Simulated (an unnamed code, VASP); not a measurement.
**CuCl (Nantokite): VASP beside the unnamed code**

One calculation is typed for both programs; each brings its own data sets. How far apart do they land? The cell is taken from a series of runs on this material, whose earlier steps may have relaxed, scaled, displaced or heated it; both programs get it as it stands.

Program: the unnamed code. Level of theory: plane waves, with VASP 6.6.1 beside it; LDA. Results are calculated unless marked as measured.

## 1. The structure

The structure is cubic, space group F-43m (No. 216). Conventional cell: a = 5.232 Å, b = 5.232 Å, c = 5.232 Å, α = 90.00°, β = 90.00°, γ = 90.00°. Nearest to Cu lie 4 Cl at 2.27 Å. Nearest to Cl lie 4 Cu at 2.27 Å. Farther neighbours and most contacts between anions are not listed.

## 2. The unnamed code: relaxation of cell and atoms, LDA

The unnamed code runs on its PAW soft_1 files.

The relaxed volume is the usual yardstick between codes: in a stiff, nearly cubic crystal its relative difference is about their pressure difference at one cell divided by the bulk modulus.

input.yaml reads:

```yaml
crystal:
  lattice:
    - [0.0, 2.6158548789, 2.6158548789]
    - [2.6158548789, 0.0, 2.6158548789]
    - [2.6158548789, 2.6158548789, 0.0]
  atoms:
    - { symbol: Cu, position: [0.0, 0.0, 0.0] }
    - { symbol: Cl, position: [0.25, 0.25, 0.25] }
kpoints:
  mp_grid: { grid: [6, 6, 6] }
hamiltonian:
  xc: lda
  pseudopotentials: { kind: paw, paw: { folder: soft_1 }, xc_functional: pbe }
scf:
  occupations: { method: gaussian, width: 0.02 }
output:
  forces: true
  stress: true
  eigenvalues: true
basis:
  ecutwfc: 260.0
relax:
  adjacent_minimum: "off"
  f_tol: 0.005
  max_steps: 80
  cell: { stress_tol: 0.05 }
```

On the command line:

```sh
$ dft run input.yaml --threads 4 --pin off --max-ram 7168MiB --backend cpu --events-out ev --progress --plain --runs-dir out
```

Numbers of over 12 decimals in the logs are rounded to 6 here.

The log of the run:

```text
Warning: basis.ecutwfc = 260 eV is below the records' recommended 420 eV, and the density's cutoff is lower with it unless basis.ecutrho_ratio is high enough to keep the records' density cutoff: compare with a run at a higher cutoff
Engine: dft, x86_64-unknown-linux-gnu
Pseudopotentials: kind: paw
Pseudopotential: Cu, paw, valence charge 19, recommended cutoff 420 eV (normal), soft_1/Cu.paw
Pseudopotential: Cl, paw, valence charge 7, recommended cutoff 420 eV (normal), soft_1/Cl.paw
Functional definition: SPW92
  exchange = slater_x
  correlation = pw_c
Crystal: 2 atoms, lattice volume = 35.799 Å³
Basis set: ecut = 260 eV, 331 PW (Γ)
Bands: 17, of which v1, the nominal top of the filled ones, is band 13 counted from 1 (12 counted from 0)
Symmetry: 24 space group operations
Space group: F-43m (ITA 216), of the structure as read, at distance tolerance 3.3e-5 Å
k-points: 16 of 216 (time reversal used)
Non-local potential: Cu, projectors of the file, l = 0: 3, l = 1: 2, l = 2: 3, l = 3: 1
Non-local potential: Cl, projectors of the file, l = 0: 2, l = 1: 2, l = 2: 1
PAW form: soft (Blöchl's): semilocal exchange-correlation on the pseudo side does not see the compensation charge
PAW frozen core: Cu, regenerated for the run's functional, and the local potential with it (the file was generated under x = pbe(κ = 0.804, μ = 0.219515), c = pbe(β = 0.066725))
PAW frozen core: Cl, regenerated for the run's functional, and the local potential with it (the file was generated under x = pbe(κ = 0.804, μ = 0.219515), c = pbe(β = 0.066725))
PAW one-centre angular grid: Cu, 590 points (default); XC on 64 Gauss nodes
PAW one-centre angular grid: Cl, 110 points (default); XC on 64 Gauss nodes
Initial density: superposition of atomic densities (chi_scale 0.1, normalization cell, long waves kept (reshape's long-wave potential 0.00 eV rms))
Initial wavefunctions: pseudopotential atomic-orbital guess
Functional: x = slater, c = lda
SCF iter   1: F=—  HF=-7600.439117 eV  |F-HF|=—  |Δ(HF+E_count)|=         —  Δρ=8.26e-2  dr2=2.46e0  ethr=3.10e-3  ⟨swp⟩=5.2  Hψ=1407  notcnv=0
preconditioner: auto → none  [insulator: Δε(μ)=1.662 eV  Ē_g=11.815 eV  σ=0.020 eV  W_gap=1.00  n_scr=14 (ndim 8)  ℏωp=26.3 eV  f_vac=0.057  D(μ)=0.00/eV (n_scr^D=0)  ε∞_Penn≈6.0]
SCF iter   2: F=—  HF=-7600.232958 eV  |F-HF|=—  |Δ(HF+E_count)|=   2.06e-1  Δρ=1.11e-1  dr2=2.39e0  ethr=3.10e-3  ⟨swp⟩=3.6  Hψ=794  notcnv=0
SCF iter   3: F=—  HF=-7599.758551 eV  |F-HF|=—  |Δ(HF+E_count)|=   4.74e-1  Δρ=2.09e-2  dr2=1.47e-1  ethr=3.10e-3  ⟨swp⟩=3.1  Hψ=674  notcnv=0
SCF iter   4: F=—  HF=-7599.714977 eV  |F-HF|=—  |Δ(HF+E_count)|=   4.36e-2  Δρ=4.30e-3  dr2=2.83e-3  ethr=5.66e-4  ⟨swp⟩=2.0  Hψ=464  notcnv=0
SCF iter   5: F=—  HF=-7599.713439 eV  |F-HF|=—  |Δ(HF+E_count)|=   1.54e-3  Δρ=2.23e-3  dr2=7.67e-4  ethr=1.09e-5  ⟨swp⟩=2.1  Hψ=545  notcnv=0
SCF iter   6: F=—  HF=-7599.713551 eV  |F-HF|=—  |Δ(HF+E_count)|=   1.13e-4  Δρ=8.31e-4  dr2=1.97e-4  ethr=2.95e-6  ⟨swp⟩=2.9  Hψ=537  notcnv=0
SCF iter   7: F=—  HF=-7599.713511 eV  |F-HF|=—  |Δ(HF+E_count)|=   4.02e-5  Δρ=3.43e-4  dr2=3.26e-5  ethr=7.58e-7  ⟨swp⟩=1.2  Hψ=278  notcnv=0
SCF iter   8: F=—  HF=-7599.713518 eV  |F-HF|=—  |Δ(HF+E_count)|=   6.82e-6  Δρ=4.54e-5  dr2=5.71e-7  ethr=1.25e-7  ⟨swp⟩=2.0  Hψ=341  notcnv=0
SCF iter   9: F=-7599.713518 eV  HF=-7599.713518 eV  |F-HF|=4.65e-9  |Δ(HF+E_count)|=   8.69e-8  Δρ=4.87e-6  dr2=5.39e-9  ethr=3.85e-10  ⟨swp⟩=4.8  Hψ=999  notcnv=0
SCF 1 converged in 9 iterations: F = -7599.713518 eV  dr2 = 5.39e-9
  greatest PAW one-centre occupation: 1.006 electrons in one spin orbital (limit 2), on the Cu atom at site 0 (counted from 0), in its partial waves of l = 0
relax step   1: F+E_penalty+E_count = -7599.71351799 eV  Δ(F+E_penalty+E_count) = +0.000e0 eV  max|allowed force component| = 2.313e-17 eV/Å  Δτ_max = 0.0000 Å  P = -0.027 GPa  Ω = 35.799 Å³  (9 SCF iters, dr2 threshold 1.00e-7 eV, accepted)
Initial density: handed on by an earlier stage of this run
Initial wavefunctions: pseudopotential atomic-orbital guess (no wavefunctions were taken with the density)
iter 1 solved again at ethr=1.23e-6 eV; its pass at ethr=3.10e-3 eV (dr2=3.19e-4 eV) is discarded
SCF iter   1: F=—  HF=-7599.713527 eV  |F-HF|=—  |Δ(HF+E_count)|=         —  Δρ=1.27e-5  dr2=3.73e-8  ethr=1.23e-6  ⟨swp⟩=2.2  Hψ=2051  notcnv=0
eigensolver tolerance schedule: the retry pair's looser diagonalisation over-reported the residual by 8551.99 of it (diagonalisation noise at an unbounded share of the residual, at the tolerance the schedule requests for it); recorded, not acted on — ethr = c·dr2/N_el stays at c = 1.0e-1
preconditioner: auto → none  [insulator: Δε(μ)=0.782 eV  Ē_g=10.985 eV  σ=0.020 eV  W_gap=1.00  n_scr=14 (ndim 8)  ℏωp=26.3 eV  f_vac=0.098  D(μ)=0.00/eV (n_scr^D=0)  ε∞_Penn≈6.7]
SCF iter   2: F=—  HF=-7599.713518 eV  |F-HF|=—  |Δ(HF+E_count)|=   8.59e-6  Δρ=2.44e-5  dr2=1.32e-7  ethr=1.44e-10  ⟨swp⟩=3.0  Hψ=589  notcnv=0
SCF iter   3: F=—  HF=-7599.713518 eV  |F-HF|=—  |Δ(HF+E_count)|=   2.87e-8  Δρ=5.19e-6  dr2=6.87e-9  ethr=1.44e-10  ⟨swp⟩=2.9  Hψ=466  notcnv=0
SCF iter   4: F=—  HF=-7599.713518 eV  |F-HF|=—  |Δ(HF+E_count)|=   1.51e-9  Δρ=8.07e-7  dr2=3.06e-10  ethr=2.64e-11  ⟨swp⟩=2.3  Hψ=387  notcnv=0
SCF iter   5: F=-7599.713518 eV  HF=-7599.713518 eV  |F-HF|=1.82e-11  |Δ(HF+E_count)|=  1.07e-10  Δρ=2.75e-7  dr2=1.81e-11  ethr=1.00e-12  ⟨swp⟩=4.3  Hψ=1249  notcnv=0
SCF 2 converged in 5 iterations: F = -7599.713518 eV  dr2 = 1.81e-11
relax step   2: F+E_penalty+E_count = -7599.71351799 eV  Δ(F+E_penalty+E_count) = -3.350e-9 eV  max|allowed force component| = 4.626e-18 eV/Å  Δτ_max = 0.0000 Å  P = -0.028 GPa  Ω = 35.799 Å³  stress off target by 2.76e-2 GPa  SCF on the basis re-selected at this cell (its energy is not comparable with the rows above)  (5 SCF iters)
basis re-selected at this cell: Δ(F+E_penalty+E_count) = -3.350e-9 eV, ΔP = -0.000 GPa vs the last step (what re-selecting the basis moved, of the pressure what is left beyond the Pulay correction that the steps carried, after the strain that the cell walked since its last selection, with what the two solves' SCF thresholds leave and, on support functions, any second-order correction that the steps lacked; it is no m [...]
SCF converged after 5 iterations
Free energy (F): -7599.713518 eV
Harris-Foulkes:  -7599.713518 eV  (|F-HF|=1.82e-11)
Internal energy: -7599.713518 eV  (E = F + TS)
E sigma→0 (E₀):  -7599.713518 eV
Fermi energy:    8.464425 eV
--- Per-component energies (eV) ---
  E_band       = -505.607494
  E_kinetic    = 414.863083
  E_local      = -6173.622510  (includes V_loc(G=0)·N_el)
  E_nonlocal   = 964.211298
  E_hartree    = 2647.304699
  E_xc         = -172.871926
  E_vxc        = -202.394897  (∫ρ·V_xc dr)
  E_paw        = -2399.684964  (= ΣΔE_a)
  E_vpaw       = -803.233422  (= ΣTr[D̂ρ^β])
  E_aug_tail   = -0.040042  (compensation charges beyond the density's cutoff)
  E_ewald      = -2880.513309
  E_core_change = 0.640153  (= ΣΔE_core)
  E_smearing   = -0.000000  (= −TS)
  E_closure    = 0.000000  (closes the sum)
  Σ components = -7599.713518   (vs F -7599.713518, Δ=0.00e0)
--- Forces (eV/Å), atoms counted from 1 ---
  atom   1  Cu    -0.00000000     0.00000000     0.00000000
  atom   2  Cl    -0.00000000     0.00000000     0.00000000
  max |Σ_I F_I| component: 2.13e-16 eV/Å
--- Stress (GPa, compression-positive) ---
       -0.027571      -0.000000      -0.000000
        0.000000      -0.027571       0.000000
       -0.000000       0.000000      -0.027571
  P = ⅓ Tr σ = -0.0276 GPa (-0.276 kbar)
--- Band table (eV; the first three rows and the last of 16) ---
  k-point 0: bands = [... 9 lower, 6.1513, 8.0733, 8.0733, 8.0733, 8.8550, 14.9005, 14.9005, 14.9005]
  k-point 1: bands = [... 9 lower, 6.1457, 7.3961, 7.9098, 7.9098, 9.9511, 14.4265, 15.2593, 15.2593]
  k-point 2: bands = [... 9 lower, 6.1643, 6.6372, 7.5598, 7.5598, 11.0250, 14.6116, 15.4565, 15.4565]
  k-point 15: bands = [... 9 lower, 6.0853, 6.3590, 6.6132, 6.9568, 12.5608, 13.5484, 16.3524, 16.7957]
--- Relaxed structure (1 steps of the walk, 1 accepted, 1 SCFs on fresh bases) ---
  F+E_penalty+E_count = -7599.71351799 eV   max|allowed force component| = 4.626e-18 eV/Å   (the final SCF, on the basis selected at the relaxed cell)
  cell:  # Å, volume = 35.7990 Å³
    - [0.0, 2.6158548789, 2.6158548789]
    - [2.6158548789, 0.0, 2.6158548789]
    - [2.6158548789, 2.6158548789, 0.0]
  atoms:
    - { symbol: Cu, position: [0.0, 0.0, 0.0] }
    - { symbol: Cl, position: [0.25, 0.25, 0.25] }
```

Elapsed: 2 s, on 4 threads of Intel Xeon at 2.50GHz (Skylake/Cascade Lake), shared host; peak memory 0.31 GiB.

The column dr2 measures how far the density is from self-consistency, as an energy; F and HF (Harris–Foulkes) agree once it is small.

## 3. VASP: relaxation of cell and atoms, LDA

The same cell, functional (in two slightly different forms), mesh and smearing now go to VASP, with its own data sets.

Lines of VASP's logs that name or quote its potential files are left out.

INCAR reads:

```
SYSTEM = CuCl
PREC = Accurate
ENCUT = 600
EDIFF = 1E-07
NELM = 120
ISMEAR = 0
SIGMA = 0.02
LREAL = .FALSE.
ALGO = Normal
GGA = CA
NBANDS = 15
LASPH = .TRUE.
LORBIT = 11
LWAVE = .FALSE.
LCHARG = .FALSE.
ISIF = 3
IBRION = 2
NSW = 80
EDIFFG = -0.005
GGA_COMPAT = .FALSE.
NELMIN = 4
EFERMI = MIDGAP
KPAR = 2
```

POSCAR reads:

```
CuCl
1.0
    0.0000000000      2.6158550000      2.6158550000
    2.6158550000      0.0000000000      2.6158550000
    2.6158550000      2.6158550000      0.0000000000
Cu Cl
1 1
Direct
    0.0000000000      0.0000000000      0.0000000000
    0.2499999044      0.2499999044      0.2499999044
```

KPOINTS reads:

```
Automatic mesh
0
Gamma
6 6 6
0 0 0
```

PAW data sets: Cu and Cl (LDA family, release 64).

On the command line:

```sh
$ mpirun -np 2 vasp_std
```

The log of the run:

```text
[banner, memory and clock lines left out]
running    2 mpi-ranks, on    1 nodes
 distrk:  each k-point on    1 cores,    2 groups
 distr:  one band on    1 cores,    1 groups

 POSCAR found type information on POSCAR CuCl
 POSCAR found :  2 types and       2 ions
 LDA part: xc-table for (Slater(with rela. corr.)+CA(PZ))
 , standard interpolation
 POSCAR, INCAR and KPOINTS ok, starting setup
 FFT: planning ... GRIDC
 FFT: planning ... GRID_SOFT
 FFT: planning ... GRID
 WAVECAR not read
 entering main loop
       N       E                     dE             d eps       ncg     rms          rms(c)
DAV:   1     0.125233316666E+03    0.12523E+03   -0.91335E+03   480   0.168E+03
DAV:   2     0.341685431068E+01   -0.12182E+03   -0.11260E+03   494   0.295E+02
DAV:   3    -0.775901472964E+01   -0.11176E+02   -0.10986E+02   627   0.948E+01
DAV:   4    -0.807114482270E+01   -0.31213E+00   -0.31161E+00   552   0.153E+01
DAV:   5    -0.808314736460E+01   -0.12003E-01   -0.12002E-01   712   0.320E+00    0.647E+00
DAV:   6    -0.793985333265E+01    0.14329E+00   -0.23039E+00   536   0.461E+01    0.384E+00
DAV:   7    -0.781045988362E+01    0.12939E+00   -0.66376E-01   529   0.260E+01    0.207E+00
DAV:   8    -0.780463177344E+01    0.58281E-02   -0.17982E-02   667   0.129E+00    0.666E-01
DAV:   9    -0.780274031383E+01    0.18915E-02   -0.47649E-03   600   0.226E+00    0.407E-02
DAV:  10    -0.780277859571E+01   -0.38282E-04   -0.50796E-04   731   0.279E-01    0.257E-02
DAV:  11    -0.780278457994E+01   -0.59842E-05   -0.34622E-05   762   0.130E-01    0.154E-02
DAV:  12    -0.780278164387E+01    0.29361E-05   -0.51273E-06   769   0.422E-02    0.811E-03
DAV:  13    -0.780278133562E+01    0.30825E-06   -0.14877E-06   741   0.289E-02    0.212E-03
DAV:  14    -0.780278132935E+01    0.62632E-08   -0.16079E-07   458   0.758E-03
   1 F= -.78027813E+01 E0= -.78027813E+01  d E =-.780278E+01
 curvature:   0.00 expect dE= 0.000E+00 dE for cont linesearch  0.000E+00
 trial: gam= 0.00000 g(F)=  0.182E-39 g(S)=  0.152E-02 ort = 0.000E+00 (trialstep = 0.100E+01)
 search vector abs. value=  0.152E-02
 bond charge predicted
       N       E                     dE             d eps       ncg     rms          rms(c)
DAV:   1    -0.783455427573E+01   -0.31773E-01   -0.44946E-01   480   0.152E+01    0.139E+00
DAV:   2    -0.781427128041E+01    0.20283E-01   -0.21869E-01   480   0.141E+01    0.519E-01
DAV:   3    -0.780431105311E+01    0.99602E-02   -0.41184E-02   487   0.702E+00    0.230E-01
DAV:   4    -0.780361623223E+01    0.69482E-03   -0.27432E-03   675   0.519E-01    0.116E-01
DAV:   5    -0.780347744005E+01    0.13879E-03   -0.34894E-04   734   0.584E-01    0.321E-02
DAV:   6    -0.780343606458E+01    0.41375E-04   -0.84627E-05   762   0.169E-01    0.118E-02
DAV:   7    -0.780343590074E+01    0.16384E-06   -0.56301E-06   543   0.250E-02    0.535E-03
DAV:   8    -0.780343567797E+01    0.22277E-06   -0.11397E-06   797   0.290E-02    0.182E-03
DAV:   9    -0.780343567669E+01    0.12806E-08   -0.10931E-07   311   0.338E-03
   2 F= -.78034357E+01 E0= -.78034357E+01  d E =-.654347E-03
 trial-energy change:   -0.000654  1 .order   -0.000650   -0.001517    0.000218
 step:   0.8761(harm=  0.8743)  dis= 0.00000  next Energy=    -7.803449 (dE=-0.668E-03)
 bond charge predicted
       N       E                     dE             d eps       ncg     rms          rms(c)
DAV:   1    -0.780392222760E+01   -0.48655E-03   -0.69406E-03   480   0.191E+00    0.169E-01
DAV:   2    -0.780359966093E+01    0.32257E-03   -0.31493E-03   480   0.171E+00    0.598E-02
DAV:   3    -0.780346561533E+01    0.13405E-03   -0.57516E-04   487   0.813E-01    0.296E-02
DAV:   4    -0.780345370519E+01    0.11910E-04   -0.40314E-05   745   0.809E-02    0.139E-02
DAV:   5    -0.780345166607E+01    0.20391E-05   -0.47542E-06   743   0.588E-02    0.438E-03
DAV:   6    -0.780345106304E+01    0.60303E-06   -0.12007E-06   741   0.141E-02    0.134E-03
DAV:   7    -0.780345106486E+01   -0.18260E-08   -0.61889E-08   303   0.207E-03
   3 F= -.78034511E+01 E0= -.78034511E+01  d E =-.669736E-03
 curvature:  -0.44 expect dE=-0.342E-09 dE for cont linesearch -0.342E-09
 trial: gam= 0.00000 g(F)=  0.927E-40 g(S)=  0.783E-09 ort =-0.109E-05 (trialstep = 0.975E+00)
 search vector abs. value=  0.883E-09
 reached required accuracy - stopping structural energy minimisation
```

OUTCAR, selected parts (step 3):

```text
ion  position               nearest neighbor table
   1  0.000  0.000  0.000-   2 2.27   2 2.27   2 2.27   2 2.27
   2  0.250  0.250  0.250-   1 2.27   1 2.27   1 2.27   1 2.27

  LATTYP: Found a face centered cubic cell.
 ALAT       =     5.2317100000

 Subroutine GETGRP returns: Found 24 space group operations
 (whereof 24 operations were pure point group operations)

The static configuration has the point symmetry T_d .

 Found     16 irreducible k-points:

   k-points           NKPTS =     16   k-points in BZ     NKDIM =     16   number of bands    NBANDS=     15

   dimension x,y,z NGX =    30 NGY =   30 NGZ =   30
   dimension x,y,z NGXF=    60 NGYF=   60 NGZF=   60

   ENCUT  =  600.0 eV  44.10 Ry    6.64 a.u.   7.39  7.39  7.39*2*pi/ulx,y,z

   NELECT =      18.0000    total number of electrons

 k-points in reciprocal lattice and weights: Automatic mesh
   0.00000000  0.00000000  0.00000000       0.005
   0.16666667  0.00000000  0.00000000       0.037
   0.33333333  0.00000000  0.00000000       0.037
   0.50000000  0.00000000  0.00000000       0.019
   0.16666667  0.16666667  0.00000000       0.028
   0.33333333  0.16666667  0.00000000       0.111
   0.50000000  0.16666667  0.00000000       0.111
  -0.33333333  0.16666667  0.00000000       0.111
  -0.16666667  0.16666667  0.00000000       0.056
[...]
-0.33333333  0.33333333  0.16666667       0.111
  -0.33333333  0.50000000  0.16666667       0.056

 average (electrostatic) potential at core
       1 -66.2597       2 -96.3454

 E-fermi :   5.0351

 k-point     1 :       0.0000    0.0000    0.0000
  band No.  band energies     occupation
    ...
      5       2.7525      2.00000
      6       2.7525      2.00000
      7       4.7082      2.00000
      8       4.7082      2.00000
      9       4.7082      2.00000
     10       5.3619      0.00000
     11      11.3928      0.00000
     12      11.3928      0.00000
     13      11.3928      0.00000
     14      16.7461      0.00000
    ...

 k-point     2 :       0.1667    0.0000    0.0000
  band No.  band energies     occupation
    ...
      5       2.7362      2.00000
      6       2.7362      2.00000
      7       4.0154      2.00000
      8       4.5410      2.00000
      9       4.5410      2.00000
     10       6.4585      0.00000
     11      10.9199      0.00000
     12      11.7636      0.00000
     13      11.7636      0.00000
     14      15.9111      0.00000
    ...

 k-point     3 :       0.3333    0.0000    0.0000
  band No.  band energies     occupation
    ...
      5       2.7704      2.00000
      6       2.7704      2.00000
      7       3.2417      2.00000
      8       4.1835      2.00000
      9       4.1835      2.00000
     10       7.5264      0.00000
     11      11.1479      0.00000
     12      11.9905      0.00000
     13      11.9905      0.00000
     14      16.4550      0.00000
    ...

  Total        0.0001040      0.0001040      0.0001040     -0.0000000     -0.0000000      0.0000000
  in kB        0.0046973      0.0046973      0.0046973     -0.0000000     -0.0000000      0.0000000
  external PRESSURE =       0.0046973 kB  Pullay stress =       0.0000000 kB

  energy-cutoff  :      600.00
  volume of cell :       35.47
      direct lattice vectors                 reciprocal lattice vectors
    -0.000000000  2.607850131  2.607850131    -0.191728809  0.191728809  0.191728809
     2.607850131  0.000000000  2.607850131     0.191728809 -0.191728809  0.191728809
     2.607850131  2.607850131 -0.000000000     0.191728809  0.191728809 -0.191728809

 POSITION                                       TOTAL-FORCE (eV/Angst)
 -----------------------------------------------------------------------------------
      0.00000      0.00000      0.00000        -0.000000     -0.000000     -0.000000
      1.30392      1.30392      1.30392         0.000000      0.000000      0.000000
 -----------------------------------------------------------------------------------
    total drift:                                0.000419      0.000419      0.000419

  FREE ENERGIE OF THE ION-ELECTRON SYSTEM (eV)
  ---------------------------------------------------
  free  energy   TOTEN  =        -7.8034510649 eV

  energy  without entropy=       -7.8034510649  energy(sigma->0) =       -7.80345106

 reached required accuracy - stopping structural energy minimisation

 total charge
# of ion       s       p       d       tot
------------------------------------------
    1        0.324   0.335   9.379  10.037
    2        1.579   3.501   0.000   5.080
--------------------------------------------------
tot          1.903   3.836   9.379  15.118

[... 3 further parts left out ...]
```

This run has no spin polarisation, so a moment on Cu, if there is one, isn't seen.

## 4. Differences

Known differences besides the potentials themselves: the two LDA forms differ slightly; the data sets hold 26 valence electrons in the unnamed code (on its PAW soft_1 files) and 18 in VASP; the cutoff is 260 eV in the unnamed code and 600 eV in VASP; VASP's log shows a relativistic correction to its local exchange, the unnamed code's none; the unnamed code adds a Pulay correction to the stress that steers its cell, VASP none; the unnamed code's log warns that its cutoff lies below the recommended one. Total energies have different zeros and are not compared.

Compared:

| quantity | unnamed code | VASP | difference |
| --- | --- | --- | --- |
| volume (Å³) | 35.80 | 35.47 | +0.92 % |
| edge a after relaxation, in the typed setting (Å) | 3.699 | 3.688 | +0.31 % |

## 5. Outcome

| Quantity | Value |
| --- | --- |
| difference in volume (relaxation of cell and atoms, LDA) | 0.92 % |

What this shows: The difference in volume is 0.92 % (relaxation of cell and atoms, LDA), within the 1.2 % picked in this series as the mark of a large difference, as far as the stopping tolerances let one tell. The data sets hold unlike numbers of valence electrons (26 in the unnamed code and 18 in VASP), so part of the differences may come from the potentials. Such differences can come from data sets, numerical settings and the points named under the comparisons, not from the functional's error against experiment.

[Lines on the potential files, build, host, timing and source positions are cut from VASP's logs without a mark.]

[Logs are printed without paths, hosts, clocks, repeated set-up lines and the standing remarks that a program may print on its own settings, such as how far it seeks lower states.]

[Hosts, paths, dates, database ids (printed as entryN), source tags and the programs' standing remarks are cut or masked in the printed files.]

[VASP runs that did not converge can be left out without a line of their own.]
